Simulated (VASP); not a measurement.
# PbO (Pbcm) in VASP: single point with LDA

Aim: the single point of PbO with LDA.

All numbers are computed with VASP 6.6.1; they aren't measurements. Logs are shortened: lines on timing, memory, paths and dates and some standing lists are left out, and cuts for length are marked.

### Step 1. The cell of the first run

Symmetry: Pbcm, No. 57, orthorhombic system. Conventional cell: a = 5.802 Å, b = 5.419 Å, c = 4.649 Å, α = 90.00°, β = 90.00°, γ = 90.00°. Within 2.9 Å of Pb (site symmetry m) lie 4 O at 2.22 to 2.43 Å. Within 2.9 Å of O (site symmetry m) lie 4 Pb at 2.22 to 2.43 Å and 2 O at 2.89 Å.

### Step 2. Single point, LDA

INCAR reads:

```
SYSTEM = PbO
PREC     = Accurate       ! precision mode
ENCUT    = 520            ! plane-wave cutoff, eV
EDIFF    = 1E-6           ! SCF threshold, eV
ISMEAR   = 0              ! smearing method
SIGMA    = 0.02           ! smearing width, eV
LREAL    = .FALSE.        ! projectors in reciprocal space
LASPH    = .TRUE.         ! aspherical terms in the spheres
NELM     = 100            ! most SCF steps
ALGO     = Normal         ! electronic algorithm
ISIF     = 2              ! what is computed and relaxed
LWAVE    = .FALSE.        ! write WAVECAR
LCHARG   = .TRUE.         ! write CHGCAR
GGA      = CA             ! functional
LELF     = .TRUE.         ! ELF
LVHAR    = .TRUE.       
NBANDS   = 50             ! bands
```

KPOINTS reads:

```
Automatic mesh
0
G
  4 4 6
  0 0 0
```

POSCAR reads:

```
PbO
1.0
    5.8021015767      0.0000000000      0.0000000000
    0.0000000000      5.4185553935      0.0000000000
    0.0000000000      0.0000000000      4.6493135996
Pb O
4 4
Direct
    0.2341889502     -0.0077196865      0.2500000000
    0.7658110498      1.0077196865      0.7500000000
    0.2341889502      0.5077196865      0.7500000000
    0.7658110498      0.4922803135      0.2500000000
    0.8627794358      0.0909378587      0.2500000000
    0.1372205642      0.9090621413      0.7500000000
    0.8627794358      0.4090621413      0.7500000000
    0.1372205642      0.5909378587      0.2500000000
```

Potentials or basis: VASP PAW LDA potentials, release 64 (Pb_d, O).

Launch:

```sh
$ cat potpaw_LDA.64/Pb_d/POTCAR potpaw_LDA.64/O/POTCAR > POTCAR
$ mpirun -np 1 vasp_std > vasp.out
```

OUTCAR:

```text
SYSTEM = PbO
   PREC = Accurate
   ENCUT = 520
   EDIFF = 1E-6
   ISMEAR = 0
   LREAL = .FALSE.
   LASPH = .TRUE.
   NELM = 100
   ISIF = 2
   GGA = CA

 ion  position               nearest neighbor table
   1  0.234  0.992  0.250-   5 2.22   8 2.25   6 2.43   6 2.43   3 3.51   3 3.51   2 3.58   2 3.58
                             3 3.63   3 3.63   4 3.84   4 3.84   2 3.86   2 3.86   4 4.11   4 4.11
   2  0.766  0.008  0.750-   6 2.22   7 2.25   5 2.43   5 2.43   4 3.51   4 3.51   1 3.58   1 3.58
                             4 3.63   4 3.63   3 3.84   3 3.84   1 3.86   1 3.86   3 4.11   3 4.11
   3  0.234  0.508  0.750-   7 2.22   6 2.25   8 2.43   8 2.43   1 3.51   1 3.51   4 3.58   4 3.58
                             1 3.63   1 3.63   2 3.84   2 3.84   4 3.86   4 3.86   2 4.11   2 4.11
   4  0.766  0.492  0.250-   8 2.22   5 2.25   7 2.43   7 2.43   2 3.51   2 3.51   3 3.58   3 3.58
                             2 3.63   2 3.63   1 3.84   1 3.84   3 3.86   3 3.86   1 4.11   1 4.11
   5  0.863  0.091  0.250-   1 2.22   4 2.25   2 2.43   2 2.43
   6  0.137  0.909  0.750-   2 2.22   3 2.25   1 2.43   1 2.43
   7  0.863  0.409  0.750-   3 2.22   2 2.25   4 2.43   4 2.43
   8  0.137  0.591  0.250-   4 2.22   1 2.25   3 2.43   3 2.43

  LATTYP: Found a simple orthorhombic cell.
 ALAT       =     4.6493135996
 B/A-ratio  =     1.1654527658
 C/A-ratio  =     1.2479479933

  Lattice vectors:

 A1 = (   0.0000000000,   0.0000000000,  -4.6493135996)
 A2 = (   0.0000000000,   5.4185553935,   0.0000000000)
 A3 = (   5.8021015767,   0.0000000000,   0.0000000000)

Analysis of symmetry for initial positions (statically):
=====================================================================
 Subroutine PRICEL returns:
 Original cell was already a primitive cell.

 Routine SETGRP: Setting up the symmetry group for a
 simple orthorhombic supercell.

 Subroutine GETGRP returns: Found  8 space group operations
 (whereof  2 operations were pure point group operations)
 out of a pool of  8 trial point group operations.

The static configuration has the point symmetry S_2 .
 The point group associated with its full space group is D_2h.

Analysis of symmetry for dynamics (positions and initial velocities):
=====================================================================
 Subroutine PRICEL returns:
 Original cell was already a primitive cell.

 Routine SETGRP: Setting up the symmetry group for a
 simple orthorhombic supercell.

 Subroutine GETGRP returns: Found  8 space group operations
 (whereof  2 operations were pure point group operations)
 out of a pool of  8 trial point group operations.

The dynamic configuration has the point symmetry S_2 .
 The point group associated with its full space group is D_2h.

 Subroutine INISYM returns: Found  8 space group operations
 (whereof  2 operations are pure point group operations),
 and found     1 'primitive' translations

----------------------------------------------------------------------------------------

                                     Primitive cell

  volume of cell :     146.1698

  direct lattice vectors                    reciprocal lattice vectors
     5.802101577  0.000000000  0.000000000     0.172351343  0.000000000  0.000000000
     0.000000000  5.418555394  0.000000000     0.000000000  0.184551034  0.000000000
     0.000000000  0.000000000  4.649313600     0.000000000  0.000000000  0.215085513

  length of vectors
     5.802101577  5.418555394  4.649313600     0.172351343  0.184551034  0.215085513

  position of ions in fractional coordinates (direct lattice)
     0.234188950  0.992280313  0.250000000
     0.765811050  0.007719687  0.750000000
     0.234188950  0.507719687  0.750000000
     0.765811050  0.492280313  0.250000000
     0.862779436  0.090937859  0.250000000
     0.137220564  0.909062141  0.750000000
     0.862779436  0.409062141  0.750000000
     0.137220564  0.590937859  0.250000000

  ion indices of the primitive-cell ions
   primitive index   ion index
                 1           1
                 2           2
                 3           3
                 4           4
                 5           5
                 6           6
                 7           7
                 8           8

----------------------------------------------------------------------------------------

 KPOINTS: Automatic mesh

Automatic generation of k-mesh.
 Grid dimensions read from file:
 generate k-points for:    4    4    6

 Generating k-lattice:

  Cartesian coordinates                     Fractional coordinates (reciprocal lattice)
     0.043087836  0.000000000  0.000000000     0.250000000  0.000000000  0.000000000
     0.000000000  0.046137758  0.000000000     0.000000000  0.250000000  0.000000000
     0.000000000  0.000000000  0.035847585     0.000000000  0.000000000  0.166666667

  Length of vectors
     0.043087836  0.046137758  0.035847585

  Shift w.r.t. Gamma in fractional coordinates (k-lattice)
     0.000000000  0.000000000  0.000000000

 Subroutine IBZKPT returns following result:
 ===========================================

 Found     36 irreducible k-points:

 Following reciprocal coordinates:
            Coordinates               Weight
  0.000000  0.000000  0.000000      1.000000
  0.250000  0.000000  0.000000      2.000000
  0.500000  0.000000  0.000000      1.000000
  0.000000  0.250000  0.000000      2.000000
  0.250000  0.250000  0.000000      4.000000
  0.500000  0.250000  0.000000      2.000000
[... 16 lines left out ...]
  0.250000  0.250000  0.333333      8.000000
  0.500000  0.250000  0.333333      4.000000
 [... further k-points ...]
   k-points           NKPTS =     36   k-points in BZ     NKDIM =     36   number of bands    NBANDS=     50
   number of dos      NEDOS =    301   number of ions     NIONS =      8
   total plane-waves  NPLWV =  69120
   dimension x,y,z NGX =    48 NGY =   40 NGZ =   36
   dimension x,y,z NGXF=    96 NGYF=   80 NGZF=   72
   ions per type =               4   4
   NGX,Y,Z   is equivalent  to a cutoff of  13.75, 12.27, 12.87 a.u.
   NGXF,Y,Z  is equivalent  to a cutoff of  27.51, 24.54, 25.75 a.u.
 SYSTEM =  PbO
   PREC   = accura    normal or accurate (medium, high low for compatibility)
   ISTART =      0    job   : 0-new  1-cont  2-samecut
   ICHARG =      2    charge: 1-file 2-atom 10-const
   ISPIN  =      1    spin polarized calculation?
   LNONCOLLINEAR =      F non collinear calculations
   LSORBIT =      F    spin-orbit coupling
   LASPH  =      T    aspherical Exc in radial PAW
   ENCUT  =  520.0 eV  38.22 Ry    6.18 a.u.  10.79 10.07  8.64*2*pi/ulx,y,z
   NELM   =    100;   NELMIN=  2; NELMDL= -5     # of ELM steps
   EDIFF  = 0.1E-05   stopping-criterion for ELM
   LREAL  =      F    real-space projection
   EDIFFG = 0.1E-04   stopping-criterion for IOM
   NSW    =      0    number of steps for IOM
   IBRION =     -1    ionic relax: 0-MD 1-quasi-New 2-CG
   NFREE  =      0    steps in history (QN), initial steepest desc. (CG)
   ISIF   =      2    stress and relaxation
   ISYM   =      2    0-nonsym 1-usesym 2-fastsym
   POTIM  = 0.5000    time-step for ionic-motion
   TEBEG  =    0.0;   TEEND  =   0.0 temperature during run
   PSTRESS=    0.0 pullay stress
   NELECT =      80.0000    total number of electrons
   NUPDOWN=      -1.0000    fix difference up-down
   EMIN   =  10.00;   EMAX   =-10.00  energy-range for DOS
   EFERMI =   0.00;   METHOD = LEGACY
   ISMEAR =     0;   SIGMA  =   0.02  broadening in eV -4-tet -1-fermi 0-gaus
   EFERMI_NEDOS =   21; number of points for ismear=-14 and -15
   IALGO  =     38    algorithm
   IMIX   =      4    mixing-type and parameters
     AMIX     =   0.40;   BMIX     =  1.00
     AMIX_MAG =   1.60;   BMIX_MAG =  1.00
  volume/ion in A,a.u.               =      18.27       123.30
  Fermi-wavevector in a.u.,A,eV,Ry     =   1.339118  2.530567 24.398480  1.793238
  Thomas-Fermi vector in A             =   2.467535
   LORBIT       =      0    0 simple, 1 ext, 2 COOP (PROOUT), +10 PAW based schemes
   GGA     = CA    functional components
   LHFCALC =     F    Hartree Fock is set to
   AEXX    =    0.0000 exact exchange contribution
   IVDW    =     0    specifies the selected vdW correction
   LEPSILON=     F    determine dielectric tensor
   LRPA    =     F    only Hartree local field effects (RPA)
 non-spin polarized calculation
 Gauss-broadening in eV      SIGMA  =   0.02
  energy-cutoff  :      520.00
  volume of cell :      146.17
 maximum number of plane-waves:      3964
 NGX is ok and might be reduce to    48
   NGX = 21   NGY = 21   NGZ = 17

 number of electron      80.0000001 magnetization

 Free energy of the ion-electron system (eV)
  ---------------------------------------------------
  ext. energy  EPLUGINS =         0.00000000
  ---------------------------------------------------
  free energy    TOTEN  =       -48.66751421 eV

  energy without entropy =      -48.66751421  energy(sigma->0) =      -48.66751421

 E-fermi :   5.2083     XC(G=0): -10.8007

 val. band max:        5.0615924483   @ k =   0.5000   0.0000   0.0000
 cond. band min:       7.0661657157   @ k =   0.5000   0.5000   0.3333
 fundamental gap:      2.0045732674
 Fermi energy:         5.2083302915

 k-point     1 :       0.0000    0.0000    0.0000
  band No.  band energies     occupation
      1     -12.6487      2.00000
      2     -12.4895      2.00000
      3     -12.3678      2.00000
      4     -12.2690      2.00000
      5     -10.4305      2.00000
      6     -10.3620      2.00000
[... 42 lines left out ...]
     49      13.0219      0.00000
     50      13.2955      0.00000

 k-point     2 :       0.2500    0.0000    0.0000
  band No.  band energies     occupation
      1     -12.6309      2.00000
      2     -12.4801      2.00000
      3     -12.3549      2.00000
      4     -12.2557      2.00000
      5     -10.4234      2.00000
      6     -10.3632      2.00000
[... 42 lines left out ...]
     49      12.5388      0.00000
     50      12.8391      0.00000

 k-point     3 :       0.5000    0.0000    0.0000
  band No.  band energies     occupation
      1     -12.6129      2.00000
      2     -12.4706      2.00000
      3     -12.3419      2.00000
      4     -12.2421      2.00000
      5     -10.4138      2.00000
      6     -10.3722      2.00000
[... 42 lines left out ...]
     49      11.9783      0.00000
     50      12.3879      0.00000

 k-point     4 :       0.0000    0.2500    0.0000
  band No.  band energies     occupation
      1     -12.5964      2.00000
      2     -12.4901      2.00000
      3     -12.3215      2.00000
      4     -12.2535      2.00000
      5     -10.3837      2.00000
      6     -10.3481      2.00000
[... 999 lines left out ...]
 k-point    23 :       0.2500    0.2500    0.3333
  band No.  band energies     occupation
      1     -12.3580      2.00000
      2     -12.3278      2.00000
      3     -12.2378      2.00000
      4     -12.1894      2.00000
      5     -10.3613      2.00000
      6     -10.3353      2.00000
[... 42 lines left out ...]
     49      12.3896      0.00000
     50      12.6612      0.00000

 k-point    24 :       0.5000    0.2500    0.3333
  band No.  band energies     occupation
      1     -12.3466      2.00000
      2     -12.3196      2.00000
      3     -12.2288      2.00000
      4     -12.1787      2.00000
      5     -10.3656      2.00000
      6     -10.3363      2.00000
[... 42 lines left out ...]
     49      12.4914      0.00000
     50      12.9100      0.00000

 [... further k-points ...]
[... 5 lines left out ...]
  --------------------------------------------------------------------------------------
  -------------------------------------------------------------------------------------
  Total        0.3280947      0.2446458      0.1584628      0.0000000      0.0000000      0.0000000
  in kB        3.5962687      2.6815791      1.7369218      0.0000000      0.0000000      0.0000000
  external PRESSURE =       2.6715899 kB  Pullay stress =       0.0000000 kB

 VOLUME and BASIS-vectors are now :
 -----------------------------------------------------------------------------
  energy-cutoff  :      520.00
  volume of cell :      146.17
      direct lattice vectors                 reciprocal lattice vectors
     5.802101577  0.000000000  0.000000000     0.172351343  0.000000000  0.000000000
     0.000000000  5.418555394  0.000000000     0.000000000  0.184551034  0.000000000
     0.000000000  0.000000000  4.649313600     0.000000000  0.000000000  0.215085513

 POSITION                                       TOTAL-FORCE (eV/Angst)
 -----------------------------------------------------------------------------------
      1.35879      5.37673      1.16233         0.075623      0.034359     -0.000000
      4.44331      0.04183      3.48699        -0.075623     -0.034359     -0.000000
      1.35879      2.75111      3.48699         0.075623     -0.034359      0.000000
      4.44331      2.66745      1.16233        -0.075623      0.034359      0.000000
      5.00593      0.49275      1.16233        -0.009759     -0.009509     -0.000000
      0.79617      4.92580      3.48699         0.009759      0.009509     -0.000000
      5.00593      2.21653      3.48699        -0.009759      0.009509     -0.000000
      0.79617      3.20203      1.16233         0.009759     -0.009509     -0.000000
 -----------------------------------------------------------------------------------
    total drift:                               -0.000000     -0.000000      0.000000

  FREE ENERGIE OF THE ION-ELECTRON SYSTEM (eV)
  ---------------------------------------------------
  free  energy   TOTEN  =       -48.6675142056 eV

  energy  without entropy=      -48.6675142056  energy(sigma->0) =      -48.66751421
```

Run time: 6.5 min. Hardware: 1 thread of AMD EPYC 7R43 (Zen 3), shared host; peak memory 0.3 GiB.

Results:

| Item | Value |
| --- | --- |
| Free energy | -48.6675 eV |
| Pressure | 0.3 GPa |
| Largest force | 0.083 eV/Å |
| Band gap on the k mesh | 2.00 eV, indirect (least direct gap 2.28 eV) |

Forces on the atoms (eV/Å):
```
Pb   0.076  0.034  0.000
Pb  -0.076 -0.034  0.000
Pb   0.076 -0.034  0.000
Pb  -0.076  0.034  0.000
O   -0.010 -0.010  0.000
O    0.010  0.010  0.000
O   -0.010  0.010  0.000
O    0.010 -0.010  0.000
```

Caveat: spin-orbit coupling is left out, which moves the levels of the heavy elements.
